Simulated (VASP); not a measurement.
# SrMg2 (P6_3/mmc) in VASP: single point with PBE

Aim: the single point of SrMg2 with PBE.

All numbers are computed with VASP 6.6.1; they aren't measurements. Logs are shortened: lines on timing, memory, paths and dates and some standing lists are left out, and cuts for length are marked.

### Step 1. Starting point

Symmetry: P6_3/mmc, No. 194, hexagonal system. The conventional cell has a = 6.507 Å, b = 6.507 Å, c = 10.233 Å, α = 90.00°, β = 90.00°, γ = 120.00°. Sr (site symmetry 3m) has 12 Mg at 3.69 to 3.81 Å and 4 Sr at 3.88 to 3.96 Å as nearest neighbours. Mg (site symmetry mm2) has 6 Mg at 3.17 to 3.26 Å as nearest neighbours. Mg (site symmetry -3m) has 6 Mg at 3.17 Å as nearest neighbours.

The cell comes from a database or a generator and needn't be the stable form of this composition.

### Step 2. Single point, PBE

Contents of INCAR:

```
SYSTEM = SrMg2
ALGO     = Fast           ! electronic algorithm
EDIFF    = 1E-6           ! SCF threshold, eV
ENCUT    = 520            ! plane-wave cutoff, eV
GGA      = PE             ! functional
ISIF     = 2              ! what is computed and relaxed
ISMEAR   = 0              ! smearing method
LASPH    = .True.         ! aspherical terms in the spheres
LCHARG   = .True.         ! write CHGCAR
LELF     = .True.         ! ELF
LREAL    = .False.        ! projectors in reciprocal space
LVHAR    = .True.       
LWAVE    = .False.        ! write WAVECAR
NBANDS   = 40             ! bands
NELM     = 100            ! most SCF steps
PREC     = Accurate       ! precision mode
SIGMA    = 0.1            ! smearing width, eV
```

Contents of KPOINTS:

```
k-points
0
Gamma
  3 3 2
  0 0 0
```

Contents of POSCAR:

```
SrMg2
1.0
    6.5067701300      0.0000000000      0.0000000000
   -3.2533850700      5.6350283600      0.0000000000
    0.0000000000      0.0000000000     10.2333421700
Sr Mg
4 8
Direct
    0.3333333400      0.6666666900      0.9395510000
    0.3333333400      0.6666666900      0.5604490000
    0.6666666900      0.3333333400      0.0604490200
    0.6666666900      0.3333333400      0.4395509700
    0.8338565200      0.1661435100      0.7500000000
    0.6677129900      0.8338565200      0.2500000000
    0.3322870100      0.1661435100      0.7500000000
    0.8338565200      0.6677129900      0.7500000000
    0.1661435100      0.3322870100      0.2500000000
    0.1661435100      0.8338565200      0.2500000000
    0.0000000000      0.0000000000      0.5000000000
    0.0000000000      0.0000000000      0.0000000000
```

Potentials or basis: VASP PAW PBE potentials, release 64 (Sr_sv, Mg).

Started as:

```sh
$ cat potpaw_PBE.64/Sr_sv/POTCAR potpaw_PBE.64/Mg/POTCAR > POTCAR
$ mpirun -np 1 vasp_std > vasp.out
```

OUTCAR:

```text
SYSTEM = SrMg2
   EDIFF = 1E-6
   ENCUT = 520
   GGA = PE
   ISIF = 2
   ISMEAR = 0
   LASPH = .True.
   LREAL = .False.
   NELM = 100
   PREC = Accurate

 ion  position               nearest neighbor table
   1  0.333  0.667  0.940-   6 3.69  10 3.69   9 3.69   8 3.79   7 3.79   5 3.79   5 3.79   7 3.79
                             8 3.79  12 3.81  12 3.81  12 3.81   2 3.88   3 3.96   3 3.96   3 3.96
   2  0.333  0.667  0.560-   6 3.69  10 3.69   9 3.69   8 3.79   7 3.79   5 3.79   5 3.79   7 3.79
                             8 3.79  11 3.81  11 3.81  11 3.81   1 3.88   4 3.96   4 3.96   4 3.96
   3  0.667  0.333  0.060-   8 3.69   5 3.69   7 3.69   6 3.79   9 3.79  10 3.79  10 3.79   9 3.79
                             6 3.79  12 3.81  12 3.81  12 3.81   4 3.88   1 3.96   1 3.96   1 3.96
   4  0.667  0.333  0.440-   8 3.69   5 3.69   7 3.69   6 3.79   9 3.79  10 3.79  10 3.79   9 3.79
                             6 3.79  11 3.81  11 3.81  11 3.81   3 3.88   2 3.96   2 3.96   2 3.96
   5  0.834  0.166  0.750-  11 3.17  12 3.17   7 3.24   8 3.24   8 3.26   7 3.26   3 3.69   4 3.69
                             2 3.79   1 3.79   1 3.79   2 3.79
   6  0.668  0.834  0.250-  11 3.17  12 3.17   9 3.24  10 3.24  10 3.26   9 3.26   1 3.69   2 3.69
                             4 3.79   3 3.79   4 3.79   3 3.79
   7  0.332  0.166  0.750-  11 3.17  12 3.17   5 3.24   8 3.24   8 3.26   5 3.26   3 3.69   4 3.69
                             1 3.79   2 3.79   1 3.79   2 3.79
   8  0.834  0.668  0.750-  11 3.17  12 3.17   7 3.24   5 3.24   5 3.26   7 3.26   3 3.69   4 3.69
                             1 3.79   2 3.79   2 3.79   1 3.79
   9  0.166  0.332  0.250-  11 3.17  12 3.17  10 3.24   6 3.24   6 3.26  10 3.26   1 3.69   2 3.69
                             4 3.79   3 3.79   4 3.79   3 3.79
  10  0.166  0.834  0.250-  11 3.17  12 3.17   9 3.24   6 3.24   6 3.26   9 3.26   2 3.69   1 3.69
                             4 3.79   4 3.79   3 3.79   3 3.79
  11  0.000  0.000  0.500-  10 3.17   5 3.17   7 3.17   6 3.17   9 3.17   8 3.17   2 3.81   4 3.81
                             2 3.81   4 3.81   4 3.81   2 3.81
  12  0.000  0.000  0.000-  10 3.17   5 3.17   7 3.17   6 3.17   9 3.17   8 3.17   1 3.81   3 3.81
                             1 3.81   3 3.81   3 3.81   1 3.81

  LATTYP: Found a hexagonal cell.
 ALAT       =     6.5067701300
 C/A-ratio  =     1.5727222517

  Lattice vectors:

 A1 = (   6.5067701300,   0.0000000000,   0.0000000000)
 A2 = (  -3.2533850700,   5.6350283600,   0.0000000000)
 A3 = (   0.0000000000,   0.0000000000,  10.2333421700)

Analysis of symmetry for initial positions (statically):
=====================================================================
 Subroutine PRICEL returns:
 Original cell was already a primitive cell.

 Routine SETGRP: Setting up the symmetry group for a
 hexagonal supercell.

 Subroutine GETGRP returns: Found 24 space group operations
 (whereof 12 operations were pure point group operations)
 out of a pool of 24 trial point group operations.

The static configuration has the point symmetry D_3d.
 The point group associated with its full space group is D_6h.

Analysis of symmetry for dynamics (positions and initial velocities):
=====================================================================
 Subroutine PRICEL returns:
 Original cell was already a primitive cell.

 Routine SETGRP: Setting up the symmetry group for a
 hexagonal supercell.

 Subroutine GETGRP returns: Found 24 space group operations
 (whereof 12 operations were pure point group operations)
 out of a pool of 24 trial point group operations.

The dynamic configuration has the point symmetry D_3d.
 The point group associated with its full space group is D_6h.

 Subroutine INISYM returns: Found 24 space group operations
 (whereof 12 operations are pure point group operations),
 and found     1 'primitive' translations

----------------------------------------------------------------------------------------

                                     Primitive cell

  volume of cell :     375.2140

  direct lattice vectors                    reciprocal lattice vectors
     6.506770130  0.000000000  0.000000000     0.153686081  0.088730698  0.000000000
    -3.253385070  5.635028360  0.000000000     0.000000000  0.177461396  0.000000000
     0.000000000  0.000000000 10.233342170     0.000000000  0.000000000  0.097719785

  length of vectors
     6.506770130  6.506770246 10.233342170     0.177461399  0.177461396  0.097719785

  position of ions in fractional coordinates (direct lattice)
     0.333333340  0.666666690  0.939551000
     0.333333340  0.666666690  0.560449000
     0.666666690  0.333333340  0.060449020
     0.666666690  0.333333340  0.439550970
     0.833856520  0.166143510  0.750000000
     0.667712990  0.833856520  0.250000000
     0.332287010  0.166143510  0.750000000
     0.833856520  0.667712990  0.750000000
     0.166143510  0.332287010  0.250000000
     0.166143510  0.833856520  0.250000000
     0.000000000  0.000000000  0.500000000
     0.000000000  0.000000000  0.000000000

  ion indices of the primitive-cell ions
   primitive index   ion index
                 1           1
                 2           2
                 3           3
                 4           4
                 5           5
                 6           6
                 7           7
                 8           8
                 9           9
                10          10
                11          11
                12          12

----------------------------------------------------------------------------------------

 KPOINTS: k-points

Automatic generation of k-mesh.
 Grid dimensions read from file:
 generate k-points for:    3    3    2

 Generating k-lattice:

  Cartesian coordinates                     Fractional coordinates (reciprocal lattice)
     0.051228694  0.029576899  0.000000000     0.333333333  0.000000000  0.000000000
     0.000000000  0.059153799  0.000000000     0.000000000  0.333333333  0.000000000
     0.000000000  0.000000000  0.048859893     0.000000000  0.000000000  0.500000000

  Length of vectors
     0.059153800  0.059153799  0.048859893

  Shift w.r.t. Gamma in fractional coordinates (k-lattice)
     0.000000000  0.000000000  0.000000000

 Subroutine IBZKPT returns following result:
 ===========================================

 Found      6 irreducible k-points:

 Following reciprocal coordinates:
            Coordinates               Weight
  0.000000  0.000000  0.000000      1.000000
  0.333333  0.000000  0.000000      6.000000
  0.333333  0.333333  0.000000      2.000000
  0.000000  0.000000  0.500000      1.000000
  0.333333  0.000000  0.500000      6.000000
  0.333333  0.333333  0.500000      2.000000
   k-points           NKPTS =      6   k-points in BZ     NKDIM =      6   number of bands    NBANDS=     40
   number of dos      NEDOS =    301   number of ions     NIONS =     12
   total plane-waves  NPLWV = 184320
   dimension x,y,z NGX =    48 NGY =   48 NGZ =   80
   dimension x,y,z NGXF=    96 NGYF=   96 NGZF=  160
   ions per type =               4   8
   NGX,Y,Z   is equivalent  to a cutoff of  12.26, 12.26, 13.00 a.u.
   NGXF,Y,Z  is equivalent  to a cutoff of  24.53, 24.53, 25.99 a.u.
 SYSTEM =  SrMg2
   PREC   = accura    normal or accurate (medium, high low for compatibility)
   ISTART =      0    job   : 0-new  1-cont  2-samecut
   ICHARG =      2    charge: 1-file 2-atom 10-const
   ISPIN  =      1    spin polarized calculation?
   LNONCOLLINEAR =      F non collinear calculations
   LSORBIT =      F    spin-orbit coupling
   LASPH  =      T    aspherical Exc in radial PAW
   ENCUT  =  520.0 eV  38.22 Ry    6.18 a.u.  12.10 12.10 19.03*2*pi/ulx,y,z
   NELM   =    100;   NELMIN=  2; NELMDL= -5     # of ELM steps
   EDIFF  = 0.1E-05   stopping-criterion for ELM
   LREAL  =      F    real-space projection
   EDIFFG = 0.1E-04   stopping-criterion for IOM
   NSW    =      0    number of steps for IOM
   IBRION =     -1    ionic relax: 0-MD 1-quasi-New 2-CG
   NFREE  =      0    steps in history (QN), initial steepest desc. (CG)
   ISIF   =      2    stress and relaxation
   ISYM   =      2    0-nonsym 1-usesym 2-fastsym
   POTIM  = 0.5000    time-step for ionic-motion
   TEBEG  =    0.0;   TEEND  =   0.0 temperature during run
   PSTRESS=    0.0 pullay stress
   NELECT =      56.0000    total number of electrons
   NUPDOWN=      -1.0000    fix difference up-down
   EMIN   =  10.00;   EMAX   =-10.00  energy-range for DOS
   EFERMI =   0.00;   METHOD = LEGACY
   ISMEAR =     0;   SIGMA  =   0.10  broadening in eV -4-tet -1-fermi 0-gaus
   EFERMI_NEDOS =   21; number of points for ismear=-14 and -15
   IALGO  =     68    algorithm
   IMIX   =      4    mixing-type and parameters
     AMIX     =   0.40;   BMIX     =  1.00
     AMIX_MAG =   1.60;   BMIX_MAG =  1.00
  volume/ion in A,a.u.               =      31.27       211.01
  Fermi-wavevector in a.u.,A,eV,Ry     =   0.868383  1.641005 10.259997  0.754088
  Thomas-Fermi vector in A             =   1.987053
   LORBIT       =      0    0 simple, 1 ext, 2 COOP (PROOUT), +10 PAW based schemes
   GGA     = PE    functional components
   LHFCALC =     F    Hartree Fock is set to
   AEXX    =    0.0000 exact exchange contribution
   IVDW    =     0    specifies the selected vdW correction
   LEPSILON=     F    determine dielectric tensor
   LRPA    =     F    only Hartree local field effects (RPA)
 non-spin polarized calculation
 RMM-DIIS sequential band-by-band and
 Gauss-broadening in eV      SIGMA  =   0.10
  energy-cutoff  :      520.00
  volume of cell :      375.21
 maximum number of plane-waves:     10152
   NGX = 25   NGY = 25   NGZ = 39

 number of electron      56.0000002 magnetization

 Free energy of the ion-electron system (eV)
  ---------------------------------------------------
  ext. energy  EPLUGINS =         0.00000000
  ---------------------------------------------------
  free energy    TOTEN  =       -19.94564240 eV

  energy without entropy =      -19.93904125  energy(sigma->0) =      -19.94234183

 E-fermi :   2.2310     XC(G=0):  -8.1548

 val. band max:        2.0741488797   @ k =   0.0000   0.0000   0.0000
 cond. band min:       2.3915224748   @ k =   0.3333   0.3333   0.0000
 fundamental gap:      0.3173735950
 Fermi energy:         2.2310168492

 k-point     1 :       0.0000    0.0000    0.0000
  band No.  band energies     occupation
      1     -33.8864      2.00000
      2     -33.8779      2.00000
      3     -33.8667      2.00000
      4     -33.8583      2.00000
      5     -15.9753      2.00000
      6     -15.9691      2.00000
[... 32 lines left out ...]
     39       4.9271      0.00000
     40       4.9726      0.00000

 k-point     2 :       0.3333    0.0000    0.0000
  band No.  band energies     occupation
      1     -33.8822      2.00000
      2     -33.8738      2.00000
      3     -33.8709      2.00000
      4     -33.8624      2.00000
      5     -15.9936      2.00000
      6     -15.9784      2.00000
[... 161 lines left out ...]
     39       4.7655      0.00000
     40       4.8170      0.00000

 k-point     6 :       0.3333    0.3333    0.5000
  band No.  band energies     occupation
      1     -33.8765      2.00000
      2     -33.8765      2.00000
      3     -33.8681      2.00000
      4     -33.8681      2.00000
      5     -15.9851      2.00000
      6     -15.9851      2.00000
[... 32 lines left out ...]
     39       4.5961      0.00000
     40       4.5978      0.00000

------------------------ aborting loop because EDIFF is reached ----------------------------------------

  FORCE on cell =-STRESS in cart. coord.  units (eV):
  Direction    XX          YY          ZZ          XY          YZ          ZX
  --------------------------------------------------------------------------------------
  -------------------------------------------------------------------------------------
  Total       -1.8094558     -1.8094559      5.0243500      0.0000000     -0.0000000      0.0000000
  in kB       -7.7264412     -7.7264416     21.4541542      0.0000000     -0.0000000      0.0000000
  external PRESSURE =       2.0004238 kB  Pullay stress =       0.0000000 kB

 VOLUME and BASIS-vectors are now :
 -----------------------------------------------------------------------------
  energy-cutoff  :      520.00
  volume of cell :      375.21
      direct lattice vectors                 reciprocal lattice vectors
     6.506770130  0.000000000  0.000000000     0.153686081  0.088730698  0.000000000
    -3.253385070  5.635028360  0.000000000     0.000000000  0.177461396  0.000000000
     0.000000000  0.000000000 10.233342170     0.000000000  0.000000000  0.097719785

 POSITION                                       TOTAL-FORCE (eV/Angst)
 -----------------------------------------------------------------------------------
     -0.00000      3.75669      9.61475        -0.000000      0.000000     -0.007122
     -0.00000      3.75669      5.73527        -0.000000      0.000000      0.007122
      3.25339      1.87834      0.61860        -0.000000      0.000000      0.007122
      3.25339      1.87834      4.49808        -0.000000      0.000000     -0.007122
      4.88518      0.93622      7.67501        -0.064925      0.037485     -0.000000
      1.63180      4.69881      2.55834        -0.064925     -0.037485     -0.000000
      1.62159      0.93622      7.67501         0.064925      0.037485      0.000000
      3.25339      3.76258      7.67501         0.000000     -0.074969      0.000000
      0.00000      1.87245      2.55834        -0.000000      0.074969     -0.000000
     -1.63180      4.69881      2.55834         0.064925     -0.037485     -0.000000
      0.00000      0.00000      5.11667        -0.000000      0.000000      0.000000
      0.00000      0.00000      0.00000        -0.000000      0.000000      0.000000
 -----------------------------------------------------------------------------------
    total drift:                               -0.000067     -0.000082      0.000264

  FREE ENERGIE OF THE ION-ELECTRON SYSTEM (eV)
  ---------------------------------------------------
  free  energy   TOTEN  =       -19.9456424004 eV

  energy  without entropy=      -19.9390412540  energy(sigma->0) =      -19.94234183
```

Run time: 3.5 min. Hardware: 1 thread of AMD EPYC 7R43 (Zen 3), shared host; peak memory 0.41 GiB.

Results:

| Quantity | Value |
| --- | --- |
| Free energy | -19.9456 eV |
| Pressure | 0.2 GPa |
| Largest force | 0.075 eV/Å |
| Band gap on the k mesh | none (metal or under the smearing width) |

Forces on the atoms (eV/Å):
```
Sr   0.000  0.000 -0.007
Sr   0.000  0.000  0.007
Sr   0.000  0.000  0.007
Sr   0.000  0.000 -0.007
Mg  -0.065  0.037  0.000
Mg  -0.065 -0.037  0.000
Mg   0.065  0.037  0.000
Mg   0.000 -0.075  0.000
Mg   0.000  0.075  0.000
Mg   0.065 -0.037  0.000
Mg   0.000  0.000  0.000
Mg   0.000  0.000  0.000
```

Levels at points of the mesh, in eV from the Fermi level:
```tsv
k point	band 26	band 27	band 28	band 29	band 30	band 31
(0.00, 0.00, 0.00)	-0.50	-0.50	-0.46	-0.37	-0.37	-0.16
(0.00, 0.00, 0.50)	-1.19	-0.36	-0.36	-0.36	-0.36	0.47
```

Caveat: the k mesh is coarse (spacing up to 0.37 Å⁻¹), so the values aren't converged.
